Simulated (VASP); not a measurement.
# ZrO2: structure and properties in VASP, part 7 of 7

Aim: relax ZrO2, then compute properties on the relaxed cell. The start is a cell from a database of measured crystal structures.

VASP 6.6.1, plane waves and PAW; the level of theory is named at each step.

So far, gap on the k-mesh (eV): step 2 (relaxing cell and atoms (rev-vdW-DF2)) 3.63; step 5 (total and projected DOS (rev-vdW-DF2)) 3.60; step 8 (core-level energies (rev-vdW-DF2)) 3.63.

## (10) Band structure (TB-mBJ)

This step: TB-mBJ; plane waves and PAW (Zr_sv, O) (VASP 6.6.1).

Levels along the symmetry lines show where the bands peak and cross; KPOINTS_OPT computes them in the converged potential. TB-mBJ is a local potential fitted to gaps: it costs far less than a hybrid but gives no energy.

The input, INCAR:

```
SYSTEM = ZrO2
PREC = Accurate
ENCUT = 520
EDIFF = 1E-06
NELM = 150
ISMEAR = 0
SIGMA = 0.05
LREAL = .FALSE.
ALGO = Normal
METAGGA = MBJ
LASPH = .TRUE.
NBANDS = 76
LORBIT = 11
LWAVE = .FALSE.
LCHARG = .FALSE.
KPAR = 8
```

The input, POSCAR:

```
ZrO2
1.0
    5.1476340698      0.0000000000      0.0000288461
    0.0000000000      5.2481547154      0.0000000000
   -0.8545391911      0.0000000000      5.2461993768
Zr O
4 8
Direct
    0.2769356940      0.0419720662      0.2096683446
    0.7230643060      0.5419720662      0.2903316554
    0.7230643060      0.9580279338      0.7903316554
    0.2769356940      0.4580279338      0.7096683446
    0.0732571363      0.3413453752      0.3372350184
    0.9267428637      0.8413453752      0.1627649816
    0.9267428637      0.6586546248      0.6627649816
    0.0732571363      0.1586546248      0.8372350184
    0.4473210472      0.7582589404      0.4801142094
    0.5526789528      0.2582589404      0.0198857906
    0.5526789528      0.2417410596      0.5198857906
    0.4473210472      0.7417410596      0.9801142094
```

The input, KPOINTS:

```
Automatic mesh
0
Gamma
5 5 5
0 0 0
```

The input, KPOINTS_OPT:

```
Line mode
12
Line-mode
Reciprocal
  0.00000000   0.00000000   0.00000000 GAMMA
  0.00000000   0.00000000   0.50000000 Y

  0.00000000   0.00000000   0.50000000 Y
 -0.43335461   0.00000000   0.57193708 H

 -0.43335461   0.00000000   0.57193708 H
 -0.50000000   0.00000000   0.50000000 C

 -0.50000000   0.00000000   0.50000000 C
 -0.50000000   0.50000000   0.50000000 E

 -0.50000000   0.50000000   0.50000000 E
 -0.56664539   0.50000000   0.42806292 M1

 -0.56664539   0.50000000   0.42806292 M1
 -0.50000000   0.50000000   0.00000000 A

 -0.50000000   0.50000000   0.00000000 A
 -0.50000000   0.00000000   0.00000000 X

 -0.50000000   0.00000000   0.00000000 X
 -0.56664539   0.00000000   0.42806292 H1

 -0.43335461   0.50000000   0.57193708 M
  0.00000000   0.50000000   0.50000000 D

  0.00000000   0.50000000   0.50000000 D
  0.00000000   0.50000000   0.00000000 Z

  0.00000000   0.00000000   0.50000000 Y
  0.00000000   0.50000000   0.50000000 D
```

The projector-augmented-wave data sets are Zr_sv and O (PBE family, release 64).

The run is started by

```console
mpirun -np 8 vasp_std
```

The program printed:

```text
[banner, memory and clock lines left out]
running    8 mpi-ranks, on    1 nodes
 distrk:  each k-point on    1 cores,    8 groups
 distr:  one band on    1 cores,    1 groups

 POSCAR found type information on POSCAR ZrO
 POSCAR found :  2 types and      12 ions
 [... a notice as in an earlier step ...]

 [... a notice as in an earlier step ...]

 LDA part: xc-table for (None), standard interpolation
 POSCAR, INCAR and KPOINTS ok, starting setup
 FFT: planning ... GRIDC
 FFT: planning ... GRID_SOFT
 FFT: planning ... GRID
 WAVECAR not read
 entering main loop
       N       E                     dE             d eps       ncg     rms          rms(c)
DAV:   1     0.169701883497E+04    0.16970E+04   -0.52037E+04  5928   0.129E+03
DAV:   2     0.766483239474E+03   -0.93054E+03   -0.87522E+03  6756   0.384E+02
DAV:   3     0.693356093963E+03   -0.73127E+02   -0.72277E+02  7836   0.960E+01
DAV:   4     0.685929468068E+03   -0.74266E+01   -0.73433E+01  9960   0.215E+01
DAV:   5     0.685648492906E+03   -0.28098E+00   -0.28090E+00  7336   0.365E+00    0.491E+01
DAV:   6     0.694523394094E+03    0.88749E+01   -0.12968E+02  7040   0.525E+01    0.220E+01
DAV:   7     0.693017043608E+03   -0.15064E+01   -0.25315E+01  6280   0.204E+01    0.116E+01
DAV:   8     0.700271331399E+03    0.72543E+01   -0.14686E+01  6584   0.161E+01    0.885E+00
DAV:   9     0.698627991100E+03   -0.16433E+01   -0.69809E+00  6256   0.129E+01    0.658E+00
DAV:  10     0.706888897939E+03    0.82609E+01   -0.48207E+00  6148   0.105E+01    0.618E+00
DAV:  11     0.705877088138E+03   -0.10118E+01   -0.33851E+00  6144   0.859E+00    0.246E+00
DAV:  12     0.707819199046E+03    0.19421E+01   -0.91678E-01  6064   0.508E+00    0.198E+00
DAV:  13     0.707788358198E+03   -0.30841E-01   -0.29398E-01  6068   0.294E+00    0.669E-01
DAV:  14     0.708072831703E+03    0.28447E+00   -0.50438E-02  6176   0.146E+00    0.595E-01
DAV:  15     0.708296850970E+03    0.22402E+00   -0.20479E-02  6268   0.726E-01    0.155E-01
DAV:  16     0.708385101760E+03    0.88251E-01   -0.26670E-03  6596   0.337E-01    0.408E-01
DAV:  17     0.708409936002E+03    0.24834E-01   -0.69224E-04  6548   0.144E-01    0.294E-01
DAV:  18     0.708399852284E+03   -0.10084E-01   -0.19968E-04  6356   0.704E-02    0.305E-01
DAV:  19     0.708379278492E+03   -0.20574E-01   -0.91531E-05  6764   0.503E-02    0.248E-01
DAV:  20     0.708363478009E+03   -0.15800E-01   -0.47759E-05  6736   0.287E-02    0.250E-01
DAV:  21     0.708360234412E+03   -0.32436E-02   -0.37794E-06  6080   0.108E-02    0.242E-01
DAV:  22     0.708353398359E+03   -0.68361E-02   -0.54763E-06  6012   0.101E-02    0.235E-01
DAV:  23     0.708306981349E+03   -0.46417E-01   -0.22165E-04  6108   0.714E-02    0.173E-01
DAV:  24     0.708262243545E+03   -0.44738E-01   -0.21826E-04  6620   0.640E-02    0.138E-01
DAV:  25     0.708223560364E+03   -0.38683E-01   -0.11335E-04  6856   0.484E-02    0.103E-01
DAV:  26     0.708175004537E+03   -0.48556E-01   -0.20266E-04  6080   0.645E-02    0.561E-02
DAV:  27     0.708166149823E+03   -0.88547E-02   -0.51576E-05  6968   0.309E-02    0.567E-02
DAV:  28     0.708153888304E+03   -0.12262E-01   -0.12842E-05  6272   0.176E-02    0.389E-02
DAV:  29     0.708142717726E+03   -0.11171E-01   -0.23165E-05  6184   0.208E-02    0.264E-02
DAV:  30     0.708130369846E+03   -0.12348E-01   -0.11683E-05  7216   0.159E-02    0.133E-02
[...]
DAV:  41     0.708112541177E+03    0.39380E-03   -0.19255E-08  3120   0.716E-04    0.712E-04
DAV:  42     0.708113172181E+03    0.63100E-03   -0.55261E-08  3108   0.999E-04    0.150E-04
DAV:  43     0.708113330952E+03    0.15877E-03   -0.12273E-08  3108   0.535E-04    0.213E-04
DAV:  44     0.708113549630E+03    0.21868E-03   -0.50463E-09  3108   0.357E-04    0.121E-04
DAV:  45     0.708113707507E+03    0.15788E-03   -0.54143E-09  3108   0.307E-04    0.166E-04
DAV:  46     0.708113713872E+03    0.63649E-05   -0.15083E-09  3104   0.180E-04    0.968E-05
DAV:  47     0.708113715332E+03    0.14604E-05   -0.32442E-10  3096   0.778E-05    0.109E-04
DAV:  48     0.708113719858E+03    0.45260E-05   -0.11163E-10  3084   0.440E-05    0.894E-05
DAV:  49     0.708113678967E+03   -0.40891E-04   -0.28743E-10  3076   0.769E-05    0.322E-05
DAV:  50     0.708113677657E+03   -0.13096E-05   -0.75359E-11  3060   0.425E-05    0.449E-05
DAV:  51     0.708113674419E+03   -0.32388E-05   -0.18579E-11  3060   0.214E-05    0.333E-05
DAV:  52     0.708113675157E+03    0.73819E-06   -0.96323E-12  3060   0.105E-05
   1 F= 0.70811368E+03 E0= 0.70811368E+03  d E =-.248429E-21
 Start KPOINTS_OPT (optional k-point list driver)
k-point batch [1-39\132]
       N       E                     dE             ncg
DAV:   1     0.924394436554E+04   -0.61186E+05     5928
DAV:   2    -0.277437803936E+05   -0.36988E+05     6780
DAV:   3    -0.302872443344E+05   -0.25435E+04     7520
DAV:   4    -0.305094967909E+05   -0.22225E+03     9512
DAV:   5    -0.305179385918E+05   -0.84418E+01     7248
DAV:   6    -0.305180401230E+05   -0.10153E+00     8784
DAV:   7    -0.305180442156E+05   -0.40927E-02     7552
DAV:   8    -0.305180442617E+05   -0.46065E-04     6624
DAV:   9    -0.305180442634E+05   -0.17410E-05     4672
DAV:  10    -0.305180442637E+05   -0.24413E-06     3736
[...]
k-point batch [118-132\132]
       N       E                     dE             ncg
DAV:   1     0.616039463976E+05   -0.27072E+05     2280
DAV:   2     0.472835527151E+05   -0.14320E+05     2552
DAV:   3     0.463061759373E+05   -0.97738E+03     2900
DAV:   4     0.462211624138E+05   -0.85014E+02     3656
DAV:   5     0.462185446246E+05   -0.26178E+01     2864
DAV:   6     0.462185080402E+05   -0.36584E-01     3336
DAV:   7     0.462185066545E+05   -0.13857E-02     2992
DAV:   8     0.462185066381E+05   -0.16367E-04     2408
DAV:   9     0.462185066374E+05   -0.69637E-06     1800
```

It took 3.3 min on 8 MPI ranks of AMD EPYC 9R45, shared host; peak memory 5.5 GiB; 23 min of CPU time.

From OUTCAR (step 10):

```text
   NELECT =      96.0000    total number of electrons

 E-fermi :   6.6906

 k-point     1 :       0.0000    0.0000    0.0000
  band No.  band energies     occupation
    ...
     44       5.6209      2.00000
     45       5.7155      2.00000
     46       5.8855      2.00000
     47       6.1226      2.00000
     48       6.3690      2.00000
     49      11.3412      0.00000
     50      11.5884      0.00000
     51      11.9171      0.00000
     52      12.1070      0.00000
     53      12.1139      0.00000
    ...

  Total     -101.7106113   -103.2522525   -100.9160921      0.0000000      0.0000000     -2.6592876
  in kB    -1149.7869174  -1167.2143905  -1140.8052804      0.0000000      0.0000000    -30.0618986
  external PRESSURE =   -1152.6021961 kB  Pullay stress =       0.0000000 kB

 POSITION                                       TOTAL-FORCE (eV/Angst)
 -----------------------------------------------------------------------------------
      1.24639      0.22028      1.09997         0.868040     -0.206642      0.018365
      3.47397      2.84435      1.52316        -0.868040     -0.206642     -0.018365
      3.04670      5.02788      4.14626        -0.868040      0.206642     -0.018365
      0.81912      2.40380      3.72307         0.868040      0.206642      0.018365
      0.08892      1.79143      1.76920         0.106469      0.023548     -0.113355
      4.63144      4.41551      0.85392        -0.106469      0.023548      0.113355
      4.20417      3.45672      3.47702        -0.106469     -0.023548      0.113355
     -0.33835      0.83264      4.39230         0.106469     -0.023548     -0.113355
      1.89237      3.97946      2.51879        -0.137431     -0.080916      0.124898
      2.82800      1.35538      0.10434         0.137431     -0.080916     -0.124898
      2.40073      1.26869      2.72744         0.137431      0.080916     -0.124898
      1.46510      3.89277      5.14189        -0.137431      0.080916      0.124898
 -----------------------------------------------------------------------------------
    total drift:                               -0.000000      0.000000      0.000000

  FREE ENERGIE OF THE ION-ELECTRON SYSTEM (eV)
  ---------------------------------------------------
  free  energy   TOTEN  =       708.1136751568 eV

  energy  without entropy=      708.1136751568  energy(sigma->0) =      708.11367516

[... 9 parts as in an earlier step ...]

[... 8 further parts left out ...]
```

This functional is a potential without an energy, so its energies, forces and stress mean nothing and are not read.

Numbers from this step:

* SCF cycles: 52
* bands: 76
* irreducible k-points: 39
* Fermi energy: 6.691 eV
* least gap on mesh and path: 4.566 eV
* least direct gap on mesh and path: 4.618 eV
* conduction bottom at k: -0.5, 0, 0
* least direct gap at k: -0.5182, 0, 0.1167

Electronic bands along the path, in eV, zero at the valence-band top; v1 is the highest filled band, c1 the lowest empty one:

```
          point     v4     v3     v2     v1    c1    c2    c3    c4
              Γ  -0.65  -0.48  -0.25   0.00  4.97  5.22  5.55  5.74
0.55 of the way  -0.65  -0.50  -0.39  -0.20  5.04  5.22  5.30  5.54
              Y  -0.81  -0.81  -0.38  -0.38  5.14  5.14  5.33  5.33
0.45 of the way  -0.85  -0.65  -0.39  -0.35  4.92  5.05  5.42  5.44
              H  -0.93  -0.61  -0.52  -0.26  4.72  4.90  5.59  5.62
0.45 of the way  -0.91  -0.72  -0.45  -0.31  4.76  4.85  5.60  5.61
              C  -0.83  -0.83  -0.37  -0.37  4.80  4.80  5.61  5.61
0.45 of the way  -0.74  -0.74  -0.51  -0.51  4.90  4.90  5.60  5.60
              E  -0.99  -0.99  -0.65  -0.65  5.15  5.15  5.51  5.51
0.45 of the way  -0.99  -0.99  -0.64  -0.64  5.15  5.15  5.52  5.52
             M1  -0.98  -0.98  -0.64  -0.64  5.15  5.15  5.53  5.53
0.55 of the way  -0.97  -0.97  -0.64  -0.64  5.18  5.18  5.48  5.48
              A  -0.94  -0.94  -0.56  -0.56  5.19  5.19  5.47  5.47
0.45 of the way  -0.81  -0.62  -0.61  -0.34  4.88  5.10  5.57  5.71
              X  -0.71  -0.57  -0.35  -0.06  4.57  5.38  5.53  5.64
0.45 of the way  -0.83  -0.74  -0.41  -0.04  4.59  5.30  5.46  5.61
             H1  -0.93  -0.61  -0.52  -0.26  4.72  4.90  5.59  5.62
      jump to M  -0.98  -0.98  -0.64  -0.64  5.15  5.15  5.53  5.53
0.55 of the way  -0.87  -0.87  -0.59  -0.59  5.11  5.11  5.59  5.59
              D  -0.77  -0.77  -0.63  -0.63  5.20  5.20  5.43  5.43
0.45 of the way  -0.79  -0.79  -0.53  -0.53  5.25  5.25  5.56  5.56
              Z  -0.77  -0.77  -0.46  -0.46  5.35  5.35  5.64  5.64
      jump to Y  -0.81  -0.81  -0.38  -0.38  5.14  5.14  5.33  5.33
0.45 of the way  -0.72  -0.72  -0.51  -0.51  5.15  5.15  5.46  5.46
              D  -0.77  -0.77  -0.63  -0.63  5.20  5.20  5.43  5.43
```

Of the projections kept (Zr, O), the largest for each band there; the rest of the weight can lie on other orbitals:

```csv
point,v4,v3,v2,v1,c1,c2,c3,c4
Γ,O 0.93,O 0.95,O 0.96,O 1.00,Zr 0.96,Zr 0.99,Zr 0.94,Zr 0.88
Y,O 0.93,O 0.93,O 0.97,O 0.97,Zr 0.90,Zr 0.90,Zr 0.96,Zr 0.96
H,O 0.93,O 0.95,O 0.95,O 0.97,Zr 0.93,Zr 0.94,Zr 0.89,Zr 0.89
C,O 0.94,O 0.94,O 0.96,O 0.96,Zr 0.94,Zr 0.94,Zr 0.89,Zr 0.89
E,O 0.90,O 0.90,O 0.94,O 0.94,Zr 0.88,Zr 0.88,Zr 0.94,Zr 0.94
M1,O 0.91,O 0.91,O 0.94,O 0.94,Zr 0.88,Zr 0.88,Zr 0.94,Zr 0.94
```

The gap moves by +0.97 eV against rev-vdW-DF2.

## (11) What came out

| Property | Result |
| --- | --- |
| relaxed volume | 11.81 Å³/atom |
| relaxed conventional cell a, b, c | 5.148, 5.248, 5.315 Å; angles 90.0, 99.3, 90.0° |
| space group after relaxing, within 0.02 Å | P2_1/c (No. 14) |
| band gap | 3.60 eV, indirect (least direct gap of that run 3.65 eV) |
| gap among the points of the DOS mesh alone, an upper bound | 3.60 eV |
| highest zone-centre mode | 731 cm⁻¹ |
| strongest peak of ε2, mean over directions | 8.63 eV |
| ε1 at zero frequency, no local fields, mean | 5.39 |
| shallowest level of the frozen cores | Zr1 3d, 167.4 eV deep |
| band gap (rev-vdW-DF2 + SOC) | 3.60 eV, indirect (least direct gap of that run 3.65 eV) |
| band gap (TB-mBJ) | 4.57 eV, indirect (least direct gap of that run 4.62 eV) |

In words: With rev-vdW-DF2, ZrO2 relaxes to 11.81 Å³/atom in space group P2_1/c (held by the symmetry of the run) and has an indirect gap of 3.60 eV. Against the listed cell the volume lies +0.8 % (a under 0.05 %, b +0.8 %, c under 0.05 %). Bands along the symmetry lines (rev-vdW-DF2): The path shows an indirect gap of 3.60 eV (valence top at Γ, conduction bottom at X). The least direct gap is 3.65 eV. Zone-centre phonons (rev-vdW-DF2): The highest mode saved in this list at Γ, 731.1 cm⁻¹, is mostly motion of O (99 % of the kinetic energy). Bands along the symmetry lines (rev-vdW-DF2 + SOC): The path shows an indirect gap of 3.60 eV (valence top at Γ, conduction bottom at X). The least direct gap is 3.65 eV. Band structure (TB-mBJ): The path shows an indirect gap of 4.57 eV (valence top at Γ, conduction bottom at X). The least direct gap is 4.62 eV. The other levels ran on the cell relaxed with rev-vdW-DF2, and without spin-orbit coupling unless named. Semilocal functionals usually underestimate gaps. Modes at Γ alone can't show that the crystal is stable at other wave vectors, and the LO-TO splitting is not included. No search among competing phases was made, and a listed structure need not be the one stable at ambient conditions. All values are for a static lattice at zero temperature.

[Lines on the potential files, build, host, timing and source positions are cut from VASP's logs without a mark.]

[Logs are printed without paths, hosts, clocks, repeated set-up lines and the standing remarks that a program may print on its own settings, such as how far it seeks lower states.]

[Hosts, paths, dates, database ids (printed as entryN), source tags and the programs' standing remarks are cut or masked in the printed files.]

[A measured line is paired with the nearest computed mode of its activity, which favours agreement.]

[In band tables of VASP the shares of atoms and orbitals are scaled to a sum of 1 inside the atoms' spheres.]
